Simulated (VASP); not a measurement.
# Zr3Cd (Pm-3m) in VASP: single point with r2SCAN

Aim: the single point of Zr3Cd with r2SCAN.

All numbers are computed with VASP 6.6.1; they aren't measurements. Logs are shortened: lines on timing, memory, paths and dates and some standing lists are left out, and cuts for length are marked.

## 1. The cell of the first run

The structure is cubic, space group Pm-3m (No. 221). The conventional cell has a = 4.451 Å, b = 4.451 Å, c = 4.451 Å, α = 90.00°, β = 90.00°, γ = 90.00°. Zr (site symmetry 4/mmm) has 8 Zr at 3.15 Å and 4 Cd at 3.15 Å within 4.1 Å. Cd (site symmetry m-3m) has 12 Zr at 3.15 Å within 4.1 Å.

## 2. Single point, r2SCAN

File POSCAR:

```
Zr3Cd
1.0
    4.4514681313      0.0000000000      0.0000000000
    0.0000000000      4.4514681313      0.0000000000
    0.0000000000      0.0000000000      4.4514681313
Zr Cd
3 1
Direct
    0.0000000000      0.5000000000      0.5000000000
    0.5000000000      0.0000000000      0.5000000000
    0.5000000000      0.5000000000      0.0000000000
    0.0000000000      0.0000000000      0.0000000000
```

File INCAR.step1:

```
SYSTEM = Zr3Cd
  PREC = Accurate
  ENCUT = 520
  ISMEAR = -1
  SIGMA = 0.05
  LREAL = .False.
  LASPH = .True.
  NELM = 60
  NBANDS = 32
  GGA = PE
  ALGO = Normal
  EDIFF = 1E-4
  LWAVE = .True.
  LCHARG = .False.
```

File INCAR.step2:

```
SYSTEM = Zr3Cd
  PREC = Accurate
  ENCUT = 520
  EDIFF = 1E-6
  ISMEAR = -1
  SIGMA = 0.05
  LREAL = .False.
  LASPH = .True.
  NELM = 60
  ALGO = Normal
  ISIF = 2
  LWAVE = .False.
  LCHARG = .True.
  METAGGA = R2SCAN
  LMIXTAU = .True.
  LELF = .True.
  LVHAR = .True.
  NBANDS = 32
  ISTART = 1
```

File KPOINTS:

```
regular mesh
0
Gamma
  11 11 11
  0 0 0
```

Potentials or basis: VASP PAW PBE potentials, release 64 (Zr_sv, Cd).

The run is started by

```
$ cat potpaw_PBE.64/Zr_sv/POTCAR potpaw_PBE.64/Cd/POTCAR > POTCAR
$ cp INCAR.step1 INCAR
$ mpirun -np 1 vasp_std > vasp.out
$ cp INCAR.step2 INCAR
$ mpirun -np 1 vasp_std > vasp.out
```

OUTCAR:

```text
SYSTEM = Zr3Cd
   PREC = Accurate
   ENCUT = 520
   EDIFF = 1E-6
   ISMEAR = -1
   LREAL = .False.
   LASPH = .True.
   NELM = 60
   ISIF = 2
   METAGGA = R2SCAN
   ISTART = 1

 ion  position               nearest neighbor table
   1  0.000  0.500  0.500-   2 3.15   3 3.15   4 3.15   3 3.15   4 3.15   2 3.15   4 3.15   4 3.15
                             2 3.15   3 3.15   3 3.15   2 3.15
   2  0.500  0.000  0.500-   1 3.15   3 3.15   4 3.15   3 3.15   4 3.15   1 3.15   3 3.15   3 3.15
                             1 3.15   4 3.15   4 3.15   1 3.15
   3  0.500  0.500  0.000-   1 3.15   2 3.15   4 3.15   1 3.15   2 3.15   2 3.15   4 3.15   2 3.15
                             1 3.15   4 3.15   1 3.15   4 3.15
   4  0.000  0.000  0.000-   1 3.15   2 3.15   3 3.15   1 3.15   2 3.15   1 3.15   3 3.15   1 3.15
                             2 3.15   3 3.15   2 3.15   3 3.15

  LATTYP: Found a simple cubic cell.
 ALAT       =     4.4514681313

  Lattice vectors:

 A1 = (   4.4514681313,   0.0000000000,   0.0000000000)
 A2 = (   0.0000000000,   4.4514681313,   0.0000000000)
 A3 = (   0.0000000000,   0.0000000000,   4.4514681313)

Analysis of symmetry for initial positions (statically):
=====================================================================
 Subroutine PRICEL returns:
 Original cell was already a primitive cell.

 Routine SETGRP: Setting up the symmetry group for a
 simple cubic supercell.

 Subroutine GETGRP returns: Found 48 space group operations
 (whereof 48 operations were pure point group operations)
 out of a pool of 48 trial point group operations.

The static configuration has the point symmetry O_h .

Analysis of symmetry for dynamics (positions and initial velocities):
=====================================================================
 Subroutine PRICEL returns:
 Original cell was already a primitive cell.

 Routine SETGRP: Setting up the symmetry group for a
 simple cubic supercell.

 Subroutine GETGRP returns: Found 48 space group operations
 (whereof 48 operations were pure point group operations)
 out of a pool of 48 trial point group operations.

The dynamic configuration has the point symmetry O_h .

 Subroutine INISYM returns: Found 48 space group operations
 (whereof 48 operations are pure point group operations),
 and found     1 'primitive' translations

----------------------------------------------------------------------------------------

                                     Primitive cell

  volume of cell :      88.2084

  direct lattice vectors                    reciprocal lattice vectors
     4.451468131  0.000000000  0.000000000     0.224644987  0.000000000  0.000000000
     0.000000000  4.451468131  0.000000000     0.000000000  0.224644987  0.000000000
     0.000000000  0.000000000  4.451468131     0.000000000  0.000000000  0.224644987

  length of vectors
     4.451468131  4.451468131  4.451468131     0.224644987  0.224644987  0.224644987

  position of ions in fractional coordinates (direct lattice)
     0.000000000  0.500000000  0.500000000
     0.500000000  0.000000000  0.500000000
     0.500000000  0.500000000  0.000000000
     0.000000000  0.000000000  0.000000000

  ion indices of the primitive-cell ions
   primitive index   ion index
                 1           1
                 2           2
                 3           3
                 4           4

----------------------------------------------------------------------------------------

 KPOINTS: regular mesh

Automatic generation of k-mesh.
 Grid dimensions read from file:
 generate k-points for:   11   11   11

 Generating k-lattice:

  Cartesian coordinates                     Fractional coordinates (reciprocal lattice)
     0.020422272  0.000000000  0.000000000     0.090909091  0.000000000  0.000000000
     0.000000000  0.020422272  0.000000000     0.000000000  0.090909091  0.000000000
     0.000000000  0.000000000  0.020422272     0.000000000  0.000000000  0.090909091

  Length of vectors
     0.020422272  0.020422272  0.020422272

  Shift w.r.t. Gamma in fractional coordinates (k-lattice)
     0.000000000  0.000000000  0.000000000

 Subroutine IBZKPT returns following result:
 ===========================================

 Found     56 irreducible k-points:

 Following reciprocal coordinates:
            Coordinates               Weight
  0.000000  0.000000  0.000000      1.000000
  0.090909  0.000000  0.000000      6.000000
  0.181818  0.000000  0.000000      6.000000
  0.272727  0.000000  0.000000      6.000000
  0.363636  0.000000  0.000000      6.000000
  0.454545  0.000000  0.000000      6.000000
[... 16 lines left out ...]
  0.181818  0.090909  0.090909     24.000000
  0.272727  0.090909  0.090909     24.000000
 [... further k-points ...]
   k-points           NKPTS =     56   k-points in BZ     NKDIM =     56   number of bands    NBANDS=     32
   number of dos      NEDOS =    301   number of ions     NIONS =      4
   total plane-waves  NPLWV =  46656
   dimension x,y,z NGX =    36 NGY =   36 NGZ =   36
   dimension x,y,z NGXF=    72 NGYF=   72 NGZF=   72
   ions per type =               3   1
   NGX,Y,Z   is equivalent  to a cutoff of  13.44, 13.44, 13.44 a.u.
   NGXF,Y,Z  is equivalent  to a cutoff of  26.89, 26.89, 26.89 a.u.
 SYSTEM =  Zr3Cd
   PREC   = accura    normal or accurate (medium, high low for compatibility)
   ISTART =      1    job   : 0-new  1-cont  2-samecut
   ICHARG =      0    charge: 1-file 2-atom 10-const
   ISPIN  =      1    spin polarized calculation?
   LNONCOLLINEAR =      F non collinear calculations
   LSORBIT =      F    spin-orbit coupling
   LASPH  =      T    aspherical Exc in radial PAW
   ENCUT  =  520.0 eV  38.22 Ry    6.18 a.u.   8.28  8.28  8.28*2*pi/ulx,y,z
   NELM   =     60;   NELMIN=  2; NELMDL=  0     # of ELM steps
   EDIFF  = 0.1E-05   stopping-criterion for ELM
   LREAL  =      F    real-space projection
   EDIFFG = 0.1E-04   stopping-criterion for IOM
   NSW    =      0    number of steps for IOM
   IBRION =     -1    ionic relax: 0-MD 1-quasi-New 2-CG
   NFREE  =      0    steps in history (QN), initial steepest desc. (CG)
   ISIF   =      2    stress and relaxation
   ISYM   =      2    0-nonsym 1-usesym 2-fastsym
   POTIM  = 0.5000    time-step for ionic-motion
   TEBEG  =    0.0;   TEEND  =   0.0 temperature during run
   PSTRESS=    0.0 pullay stress
   NELECT =      48.0000    total number of electrons
   NUPDOWN=      -1.0000    fix difference up-down
   EMIN   =  10.00;   EMAX   =-10.00  energy-range for DOS
   EFERMI =   0.00;   METHOD = LEGACY
   ISMEAR =    -1;   SIGMA  =   0.05  broadening in eV -4-tet -1-fermi 0-gaus
   EFERMI_NEDOS =   21; number of points for ismear=-14 and -15
   IALGO  =     38    algorithm
   IMIX   =      4    mixing-type and parameters
     AMIX     =   0.40;   BMIX     =  1.00
     AMIX_MAG =   1.60;   BMIX_MAG =  1.00
  volume/ion in A,a.u.               =      22.05       148.81
  Fermi-wavevector in a.u.,A,eV,Ry     =   1.336550  2.525714 24.304995  1.786367
  Thomas-Fermi vector in A             =   2.465168
   LORBIT       =      0    0 simple, 1 ext, 2 COOP (PROOUT), +10 PAW based schemes
   METAGGA = R2SCAN    functional components
   LHFCALC =     F    Hartree Fock is set to
   AEXX    =    0.0000 exact exchange contribution
   IVDW    =     0    specifies the selected vdW correction
   LEPSILON=     F    determine dielectric tensor
   LRPA    =     F    only Hartree local field effects (RPA)
 non-spin polarized calculation
  energy-cutoff  :      520.00
  volume of cell :       88.21
 maximum number of plane-waves:      2403
 NGX is ok and might be reduce to    36
   NGX = 17   NGY = 17   NGZ = 17

 number of electron      48.0000009 magnetization

 Free energy of the ion-electron system (eV)
  ---------------------------------------------------
  ext. energy  EPLUGINS =         0.00000000
  ---------------------------------------------------
  free energy    TOTEN  =       -88.70982618 eV

  energy without entropy =      -88.68215581  energy(sigma->0) =      -88.69599100

 E-fermi :   7.5769     XC(G=0): -12.1763

 val. band max:        7.5764816061   @ k =   0.4545   0.3636   0.1818
 cond. band min:       7.5962791334   @ k =   0.3636   0.3636   0.1818
 fundamental gap:      0.0197975273
 Fermi energy:         7.5768864514

 k-point     1 :       0.0000    0.0000    0.0000
  band No.  band energies     occupation
      1     -42.7525      2.00000
      2     -42.5653      2.00000
      3     -42.5653      2.00000
      4     -20.4172      2.00000
      5     -20.4172      2.00000
      6     -20.4172      2.00000
[... 24 lines left out ...]
     31      12.3337      0.00000
     32      12.3337      0.00000

 k-point     2 :       0.0909    0.0000    0.0000
  band No.  band energies     occupation
      1     -42.7491      2.00000
      2     -42.5686      2.00000
      3     -42.5652      2.00000
      4     -20.4082      2.00000
      5     -20.4082      2.00000
      6     -20.4039      2.00000
[... 24 lines left out ...]
     31      12.1576      0.00000
     32      12.3292      0.00000

 k-point     3 :       0.1818    0.0000    0.0000
  band No.  band energies     occupation
      1     -42.7394      2.00000
      2     -42.5784      2.00000
      3     -42.5651      2.00000
      4     -20.3825      2.00000
      5     -20.3825      2.00000
      6     -20.3649      2.00000
[... 24 lines left out ...]
     31      11.6620      0.00000
     32      12.2858      0.00000

 k-point     4 :       0.2727    0.0000    0.0000
  band No.  band energies     occupation
      1     -42.7246      2.00000
      2     -42.5933      2.00000
      3     -42.5649      2.00000
      4     -20.3443      2.00000
      5     -20.3443      2.00000
      6     -20.3024      2.00000
[... 24 lines left out ...]
     31      11.0761      0.00000
     32      11.9177      0.00000

 k-point     5 :       0.3636    0.0000    0.0000
  band No.  band energies     occupation
      1     -42.7071      2.00000
      2     -42.6108      2.00000
      3     -42.5648      2.00000
      4     -20.3023      2.00000
      5     -20.3023      2.00000
      6     -20.2221      2.00000
[... 584 lines left out ...]
     31      10.4346      0.00000
     32      11.1407      0.00000

 k-point    22 :       0.0909    0.0909    0.0909
  band No.  band energies     occupation
      1     -42.7426      2.00000
      2     -42.5702      2.00000
      3     -42.5702      2.00000
      4     -20.4245      2.00000
      5     -20.3682      2.00000
      6     -20.3682      2.00000
[... 24 lines left out ...]
     31      12.0412      0.00000
     32      12.0412      0.00000

 k-point    23 :       0.1818    0.0909    0.0909
  band No.  band energies     occupation
      1     -42.7332      2.00000
      2     -42.5795      2.00000
      3     -42.5700      2.00000
      4     -20.4186      2.00000
      5     -20.3438      2.00000
      6     -20.3149      2.00000
[... 24 lines left out ...]
     31      11.6145      0.00000
     32      12.0338      0.00000

 k-point    24 :       0.2727    0.0909    0.0909
  band No.  band energies     occupation
      1     -42.7188      2.00000
      2     -42.5939      2.00000
      3     -42.5698      2.00000
      4     -20.3918      2.00000
      5     -20.3068      2.00000
      6     -20.2528      2.00000
[... 24 lines left out ...]
     31      11.4602      0.00000
     32      11.8022      0.00000

 [... further k-points ...]

------------------------ aborting loop because EDIFF is reached ----------------------------------------

  FORCE on cell =-STRESS in cart. coord.  units (eV):
  Direction    XX          YY          ZZ          XY          YZ          ZX
  --------------------------------------------------------------------------------------
  -------------------------------------------------------------------------------------
  Total        0.0895363      0.0895363      0.0895363      0.0000000      0.0000000      0.0000000
  in kB        1.6262969      1.6262969      1.6262969      0.0000000      0.0000000      0.0000000
  external PRESSURE =       1.6262969 kB  Pullay stress =       0.0000000 kB

 VOLUME and BASIS-vectors are now :
 -----------------------------------------------------------------------------
  energy-cutoff  :      520.00
  volume of cell :       88.21
      direct lattice vectors                 reciprocal lattice vectors
     4.451468131  0.000000000  0.000000000     0.224644987  0.000000000  0.000000000
     0.000000000  4.451468131  0.000000000     0.000000000  0.224644987  0.000000000
     0.000000000  0.000000000  4.451468131     0.000000000  0.000000000  0.224644987

 POSITION                                       TOTAL-FORCE (eV/Angst)
 -----------------------------------------------------------------------------------
      0.00000      2.22573      2.22573         0.000000      0.000000      0.000000
      2.22573      0.00000      2.22573         0.000000      0.000000      0.000000
      2.22573      2.22573      0.00000         0.000000      0.000000      0.000000
      0.00000      0.00000      0.00000         0.000000      0.000000      0.000000
 -----------------------------------------------------------------------------------
    total drift:                                0.000000      0.000000      0.000000

  FREE ENERGIE OF THE ION-ELECTRON SYSTEM (eV)
  ---------------------------------------------------
  free  energy   TOTEN  =       -88.7098261799 eV

  energy  without entropy=      -88.6821558114  energy(sigma->0) =      -88.69599100
```

Wall time 3.3 min (1 thread of Intel Xeon 6975P-C (Granite Rapids), shared host); peak memory 0.31 GiB.

What came out:

* Free energy: -88.7098 eV
* Pressure: 0.2 GPa
* Band gap on the k mesh: zero (bands 24 and 25 overlap by 0.55 eV)

Levels at points of the mesh, in eV from the Fermi level:
```csv
k point,band 21,band 22,band 23,band 24,band 25,band 26,band 27,band 28
"(0.00, 0.00, 0.00)",-1.18,-1.18,-1.08,-1.08,2.01,2.01,2.01,3.04
```

Caveat: the PAW data sets were made with another functional, which shifts forces and pressure a little.
